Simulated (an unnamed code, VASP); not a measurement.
# Ti5Al11 (P4mm): VASP beside the unnamed code, part 2 of 2

Aim: how closely do two programs agree when they are given the same cell, functional and k mesh? The cell is taken from a series of runs on this material, whose earlier steps may have relaxed, scaled, displaced or heated it; both programs get it as it stands.

VASP 6.6.1 and the unnamed code.

So far: The starting structure; VASP: relaxation of cell and atoms, r2SCAN.

**3. The unnamed code: relaxation of cell and atoms, r2SCAN**

Level of this step: the unnamed code beside VASP: Kohn-Sham DFT, plane waves, r2SCAN (unnamed code).

The unnamed code runs on its PAW soft_1 files.

The same cell, functional, mesh and smearing now go to the unnamed code.

Input file input.yaml:

```yaml
crystal:
  lattice:
    - [3.9068316, 0.0, 0.0]
    - [0.0, 3.9068316, 0.0]
    - [0.0, 0.0, 16.4095059]
  atoms:
    - { symbol: Ti, position: [0.5, 0.5, 0.37641989] }
    - { symbol: Ti, position: [0.0, 0.0, 0.87959604] }
    - { symbol: Ti, position: [0.0, 0.0, 0.11914919] }
    - { symbol: Ti, position: [0.5, 0.5, 0.61679206] }
    - { symbol: Ti, position: [0.5, 0.5, 0.13379091] }
    - { symbol: Al, position: [0.5, 0.0, 0.00193078] }
    - { symbol: Al, position: [0.0, 0.5, 0.49844789] }
    - { symbol: Al, position: [0.5, 0.0, 0.49844789] }
    - { symbol: Al, position: [0.0, 0.5, 0.00193078] }
    - { symbol: Al, position: [0.0, 0.5, 0.25000873] }
    - { symbol: Al, position: [0.5, 0.0, 0.74939139] }
    - { symbol: Al, position: [0.5, 0.0, 0.25000873] }
    - { symbol: Al, position: [0.0, 0.5, 0.74939139] }
    - { symbol: Al, position: [0.0, 0.0, 0.62450941] }
    - { symbol: Al, position: [0.0, 0.0, 0.37426049] }
    - { symbol: Al, position: [0.5, 0.5, 0.87592541] }
basis:
  ecutwfc: 500
  xc_grid: 2
hamiltonian:
  xc: r2scan
  pseudopotentials: { kind: paw, paw: { folder: soft_1 } }
kpoints:
  mp_grid: { grid: [10, 10, 3] }
scf:
  occupations: { method: fermi_dirac, width: 0.05 }
  max_iter: 150
output:
  forces: true
  stress: true
relax:
  f_tol: 0.01
  max_steps: 60
  cell: {}
checkpoint:
  write: "../r2scan.run"
  compress: false
  write_wavefunctions: false
  write_every: 100000
```

The run is started by

```console
$ dft run input.yaml --threads 4 --pin off --max-ram 6594MiB --backend cpu --events-out ev --progress --plain --runs-dir out
```

Numbers of over 12 decimals in the logs are rounded to 6 here.

Output:

```text
Engine: dft, aarch64-unknown-linux-gnu
Pseudopotentials: kind: paw
Pseudopotential: Ti, paw, valence charge 12, recommended cutoff 500 eV (meta_gga), soft_1/Ti.paw
Pseudopotential: Al, paw, valence charge 3, recommended cutoff 500 eV (meta_gga), soft_1/Al.paw
Functional definition: r2SCAN
  parameter k0 = 0.174
  parameter k1 = 0.065
  parameter a1 = 4.9479
  exchange = r2scan_x(k0 = k0, k1 = k1, a1 = a1)
  correlation = r2scan_c
Crystal: 16 atoms, lattice volume = 250.464 Å³
Basis set: ecut = 500 eV, 6339 PW (Γ), exchange–correlation on 60×60×240 points (8 copies of the dense FFT grid, shifted against one another)
Bands: 63, of which v1, the nominal top of the filled ones, is band 47 counted from 1 (46 counted from 0)
Symmetry: 8 space group operations
Space group: P4mm (ITA 99), of the structure as read, at distance tolerance 6.3e-5 Å
k-points: 42 of 300 (time reversal used)
Non-local potential: Ti, projectors of the file, l = 0: 3, l = 1: 2, l = 2: 3, l = 3: 1
Non-local potential: Al, projectors of the file, l = 0: 2, l = 1: 2, l = 2: 1
PAW form: soft (Blöchl's): semilocal exchange-correlation on the pseudo side does not see the compensation charge
PAW frozen core: Ti, regenerated for the run's functional (the file was generated under x = pbe(κ = 0.804, μ = 0.219515), c = pbe(β = 0.066725))
PAW frozen core: Al, regenerated for the run's functional (the file was generated under x = pbe(κ = 0.804, μ = 0.219515), c = pbe(β = 0.066725))
PAW one-centre angular grid: Ti, 590 points (default); XC on 160 Gauss nodes
PAW one-centre angular grid: Al, 302 points (default); XC on 160 Gauss nodes
Initial density: superposition of atomic densities (chi_scale 0.1, normalization cell, long waves kept (reshape's long-wave potential 0.11 eV rms))
Initial wavefunctions: pseudopotential atomic-orbital guess
Functional: x = r2scan, c = r2scan; τ floored in thin density (d = 2e-4 eV/Å³)
SCF iter   1: F=—  HF=-18474.765601 eV  |F-HF|=—  |Δ(HF+E_count)|=         —  Δρ=4.46e-2  dr2=3.18e1  dr2_τ=2.48e-1  ethr=3.10e-3  ⟨swp⟩=7.6  Hψ=11433  notcnv=0  defer=28
preconditioner: auto → Kerker (q_TF=auto, 2.313 Å⁻¹)  [metal: Δε(μ)=0.015 eV  Ē_g=5.419 eV  σ=0.050 eV  W_gap=0.07  n_scr=60 (ndim 8)  ℏωp=17.1 eV  f_vac=0.000  D(μ)=6.24/eV (n_scr^D=38)]
SCF iter   2: F=—  HF=-18474.296624 eV  |F-HF|=—  |Δ(HF+E_count)|=   4.69e-1  Δρ=3.38e-2  dr2=4.45e0  dr2_τ=2.23e-1  ethr=3.10e-3  ⟨swp⟩=3.9  Hψ=5989  notcnv=0  defer=146
SCF iter   3: F=—  HF=-18474.160529 eV  |F-HF|=—  |Δ(HF+E_count)|=   1.36e-1  Δρ=2.50e-2  dr2=1.12e1  dr2_τ=1.18e-1  ethr=3.10e-3  ⟨swp⟩=3.5  Hψ=5515  notcnv=0  defer=98  recentre
SCF iter   4: F=—  HF=-18473.935347 eV  |F-HF|=—  |Δ(HF+E_count)|=   2.25e-1  Δρ=1.67e-2  dr2=1.47e0  dr2_τ=7.07e-3  ethr=3.10e-3  ⟨swp⟩=3.0  Hψ=4140  notcnv=0  defer=115
SCF iter   5: F=—  HF=-18473.662025 eV  |F-HF|=—  |Δ(HF+E_count)|=   2.73e-1  Δρ=4.14e-3  dr2=6.41e-2  dr2_τ=2.39e-3  ethr=1.58e-3  ⟨swp⟩=2.6  Hψ=4181  notcnv=0  defer=142
SCF iter   6: F=—  HF=-18473.658845 eV  |F-HF|=—  |Δ(HF+E_count)|=   3.18e-3  Δρ=2.09e-3  dr2=4.23e-2  dr2_τ=8.91e-4  ethr=6.89e-5  ⟨swp⟩=2.1  Hψ=3802  notcnv=0  defer=146
SCF iter   7: F=—  HF=-18473.658069 eV  |F-HF|=—  |Δ(HF+E_count)|=   7.76e-4  Δρ=1.41e-3  dr2=2.21e-2  dr2_τ=2.75e-4  ethr=4.55e-5  ⟨swp⟩=2.0  Hψ=2816  notcnv=0  defer=146
SCF iter   8: F=—  HF=-18473.657288 eV  |F-HF|=—  |Δ(HF+E_count)|=   7.81e-4  Δρ=5.67e-4  dr2=3.16e-3  dr2_τ=3.62e-5  ethr=2.38e-5  ⟨swp⟩=1.4  Hψ=2520  notcnv=0  defer=146
SCF iter   9: F=—  HF=-18473.657167 eV  |F-HF|=—  |Δ(HF+E_count)|=   1.22e-4  Δρ=2.11e-4  dr2=2.75e-4  dr2_τ=1.40e-5  ethr=3.39e-6  ⟨swp⟩=2.0  Hψ=2859  notcnv=0  defer=146
SCF iter  10: F=—  HF=-18473.657153 eV  |F-HF|=—  |Δ(HF+E_count)|=   1.37e-5  Δρ=9.28e-5  dr2=6.58e-5  dr2_τ=1.12e-6  ethr=2.96e-7  ⟨swp⟩=1.8  Hψ=2599  notcnv=0  defer=140
SCF iter  11: F=—  HF=-18473.657132 eV  |F-HF|=—  |Δ(HF+E_count)|=   2.12e-5  Δρ=1.91e-4  dr2=1.66e-4  dr2_τ=7.02e-6  ethr=7.07e-8  ⟨swp⟩=2.4  Hψ=3990  notcnv=0  defer=140  recentre
SCF iter  12: F=—  HF=-18473.657118 eV  |F-HF|=—  |Δ(HF+E_count)|=   1.33e-5  Δρ=3.82e-5  dr2=1.03e-5  dr2_τ=3.89e-7  ethr=7.07e-8  ⟨swp⟩=2.0  Hψ=3165  notcnv=0  defer=140
SCF iter  13: F=—  HF=-18473.657118 eV  |F-HF|=—  |Δ(HF+E_count)|=   3.46e-7  Δρ=1.22e-5  dr2=6.22e-7  dr2_τ=1.74e-8  ethr=1.11e-8  ⟨swp⟩=1.9  Hψ=2588  notcnv=0  defer=140
SCF iter  14: F=—  HF=-18473.657118 eV  |F-HF|=—  |Δ(HF+E_count)|=   4.19e-8  Δρ=5.31e-6  dr2=2.59e-7  dr2_τ=5.16e-9  ethr=6.69e-10  ⟨swp⟩=2.4  Hψ=3389  notcnv=0  defer=140
SCF iter  15: F=—  HF=-18473.657118 eV  |F-HF|=—  |Δ(HF+E_count)|=  8.91e-10  Δρ=5.10e-6  dr2=1.99e-7  dr2_τ=5.94e-9  ethr=2.79e-10  ⟨swp⟩=2.0  Hψ=2947  notcnv=0  defer=140
[...]
SCF iter   7: F=—  HF=-18473.657716 eV  |F-HF|=—  |Δ(HF+E_count)|=   5.42e-8  Δρ=3.13e-5  dr2=1.31e-5  dr2_τ=2.67e-7  ethr=1.71e-8  ⟨swp⟩=1.5  Hψ=2706  notcnv=0
SCF iter   8: F=—  HF=-18473.657716 eV  |F-HF|=—  |Δ(HF+E_count)|=   3.56e-7  Δρ=9.73e-6  dr2=1.26e-6  dr2_τ=1.33e-8  ethr=1.41e-8  ⟨swp⟩=1.0  Hψ=2646  notcnv=0
SCF iter   9: F=-18473.657715 eV  HF=-18473.657716 eV  |F-HF|=1.92e-7  |Δ(HF+E_count)|=   4.12e-8  Δρ=3.77e-6  dr2=2.08e-7  dr2_τ=3.40e-9  ethr=4.20e-10  ⟨swp⟩=3.8  Hψ=6888  notcnv=0
SCF 2 converged in 9 iterations: F = -18473.657715 eV  dr2 = 2.08e-7
relax step   2: F+E_penalty+E_count = -18473.65771547 eV  Δ(F+E_penalty+E_count) = -5.974e-4 eV  max|allowed force component| = 5.985e-2 eV/Å  Δτ_max = 0.0176 Å  P = -0.016 GPa  Ω = 250.695 Å³  energy of the carried Pulay correction = -5.501e-5 eV  (9 SCF iters, dr2 threshold 3.90e-7 eV, accepted)
[...]
relax step   3: F+E_penalty+E_count = -18473.65807825 eV  Δ(F+E_penalty+E_count) = -3.628e-4 eV  max|allowed force component| = 7.786e-3 eV/Å  Δτ_max = 0.0075 Å  P = -0.010 GPa  Ω = 250.676 Å³  energy of the carried Pulay correction = -5.056e-5 eV  (8 SCF iters, dr2 threshold 2.24e-7 eV, accepted)
[...]
relax step   4: F+E_penalty+E_count = -18473.65812938 eV  Δ(F+E_penalty+E_count) = -5.113e-5 eV  max|allowed force component| = 7.781e-3 eV/Å  Δτ_max = 0.0000 Å  P = -0.010 GPa  Ω = 250.676 Å³  stress off target by 2.12e-2 GPa  SCF on the basis re-selected at this cell (its energy is not comparable with the rows above)  (7 SCF iters)
basis re-selected at this cell: Δ(F+E_penalty+E_count) = -5.113e-5 eV, ΔP = +0.000 GPa vs the last step (what re-selecting the basis moved, of the pressure what is left beyond the Pulay correction that the steps carried, after the strain that the cell walked since its last selection, with what the two solves' SCF thresholds leave and, on support functions, any second-order correction that the steps lacked; it is no m [...]
SCF converged after 7 iterations
Free energy (F): -18473.658129 eV
Harris-Foulkes:  -18473.658129 eV  (|F-HF|=5.46e-11)
Internal energy: -18473.609244 eV  (E = F + TS)
E sigma→0 (E₀):  -18473.633687 eV
Entropy (-TS):   -0.048885 eV (-3.055 meV/atom)
Fermi energy:    10.389139 eV
--- Per-component energies (eV) ---
  E_band       = -852.405835
  E_kinetic    = 1667.950182
  E_local      = -7009.056743  (includes V_loc(G=0)·N_el)
  E_nonlocal   = 410.448436
  E_hartree    = 3053.087237
  E_xc         = -951.358858
  E_vxc        = -1156.047097  (∫ρ·V_xc dr)
  E_paw        = -10480.804013  (= ΣΔE_a)
  E_vpaw       = -936.968731  (= ΣTr[D̂ρ^β])
  E_aug_tail   = -0.000112  (compensation charges beyond the density's cutoff)
  E_vtau       = 65.093701  (kinetic-family band-sum trace: ∫τ·v_τ [+ j·A + Jᵃ·Aᵃ] dr)
  E_ewald      = -5161.946903
  E_core_change = -1.928471  (= ΣΔE_core)
  E_smearing   = -0.048885  (= −TS)
  E_closure    = -0.000000  (closes the sum)
  Σ components = -18473.658129   (vs F -18473.658129, Δ=0.00e0)
--- Forces (eV/Å), atoms counted from 1 ---
  atom   1  Ti    -0.00000000    -0.00000000    -0.00269926
  atom   2  Ti     0.00000000    -0.00000000     0.00718567
  atom   3  Ti     0.00000000    -0.00000000     0.00452366
  atom   4  Ti     0.00000000     0.00000000    -0.00273176
  atom   5  Ti    -0.00000000     0.00000000    -0.00771744
  atom   6  Al    -0.00000000    -0.00000000    -0.00113473
  atom   7  Al     0.00000000     0.00000000     0.00132021
  atom   8  Al    -0.00000000    -0.00000000     0.00132021
  atom   9  Al     0.00000000     0.00000000    -0.00113473
  atom  10  Al     0.00000000     0.00000000     0.00099458
  atom  11  Al     0.00000000     0.00000000     0.00032010
  atom  12  Al    -0.00000000    -0.00000000     0.00099458
  atom  13  Al    -0.00000000    -0.00000000     0.00032010
  atom  14  Al     0.00000000     0.00000000     0.00126827
  atom  15  Al    -0.00000000     0.00000000    -0.00324876
  atom  16  Al     0.00000000    -0.00000000     0.00144188
  max |Σ_I F_I| component: 1.02e-3 eV/Å
--- Stress (GPa, compression-positive) ---
       -0.004283       0.000000       0.000000
        0.000000      -0.004283      -0.000000
        0.000000      -0.000000      -0.021214
  P = ⅓ Tr σ = -0.0099 GPa (-0.099 kbar)
--- Relaxed structure (3 steps of the walk, 3 accepted, 1 SCFs on fresh bases) ---
  F+E_penalty+E_count = -18473.65812938 eV   max|allowed force component| = 7.781e-3 eV/Å   (the final SCF, on the basis selected at the relaxed cell)
  cell:  # Å, volume = 250.6763 Å³
    - [3.906686, 0, 6.884450414673341e-19]
    - [0, 3.906686, 0.0]
    - [2.8916124692407943e-18, 0.0, 16.424651]
  atoms:
    - { symbol: Ti, position: [0.5, 0.5, 0.376768] }
    - { symbol: Ti, position: [-3.4527001171176913e-19, 0, 0.879173] }
    - { symbol: Ti, position: [5.04735712815106e-19, 0, 0.119768] }
    - { symbol: Ti, position: [0.5, 0.5, 0.616624] }
    - { symbol: Ti, position: [0.5, 0.5, 0.133687] }
    - { symbol: Al, position: [0.5, 0, 0.00208388] }
    - { symbol: Al, position: [0, 0.5, 0.498422] }
    - { symbol: Al, position: [0.5, 0, 0.498422] }
    - { symbol: Al, position: [1.2494056636525212e-19, 0.5, 0.00208388] }
    - { symbol: Al, position: [2.6659483191215783e-19, 0.5, 0.250335] }
    - { symbol: Al, position: [0.5, 0, 0.749014] }
    - { symbol: Al, position: [0.5, 0, 0.250335] }
    - { symbol: Al, position: [-3.08022781108013e-19, 0.5, 0.749014] }
    - { symbol: Al, position: [-1.2239326372906483e-19, 0, 0.624359] }
    - { symbol: Al, position: [0, 0, 0.374288] }
    - { symbol: Al, position: [0.5, 0.5, 0.875624] }
```

Elapsed: 4.4 min, on 4 threads of Arm Neoverse N1, shared host; peak memory 1.2 GiB.

**4. Comparison**

Known differences besides the potentials themselves: VASP keeps PBE cores, the unnamed code makes them for the functional; the cutoff is 500 eV in the unnamed code and 550 eV in VASP; the unnamed code adds a Pulay correction to the stress that steers its cell, VASP none; in our runs with r2SCAN, forces from VASP's data set Ti_sv part from the unnamed code's all-electron ones, so neither program is the reference here. Total energies have different zeros and are not compared.

Compared:

```
                                         quantity  unnamed   VASP  difference
                                      volume (Å³)  250.68  250.63     +0.02 %
edge a after relaxation, in the typed setting (Å)   3.907   3.906     +0.01 %
edge c after relaxation, in the typed setting (Å)  16.425  16.423     +0.01 %
```

**5. What came out**

| Quantity | Value |
| --- | --- |
| difference in volume (relaxation of cell and atoms, r2SCAN) | 0.020 % |

What this shows: The difference in volume is 0.020 % (relaxation of cell and atoms, r2SCAN), within the 1.2 % picked in this series as the mark of a large difference, as far as the stopping tolerances let one tell. How closely two codes agree says nothing of how well the functional describes the real material.

[Lines on the potential files, build, host, timing and source positions are cut from VASP's logs without a mark.]

[Logs are printed without paths, hosts, clocks, repeated set-up lines and the standing remarks that a program may print on its own settings, such as how far it seeks lower states.]

[Hosts, paths, dates, database ids (printed as entryN), source tags and the programs' standing remarks are cut or masked in the printed files.]

[VASP runs that did not converge can be left out without a line of their own.]
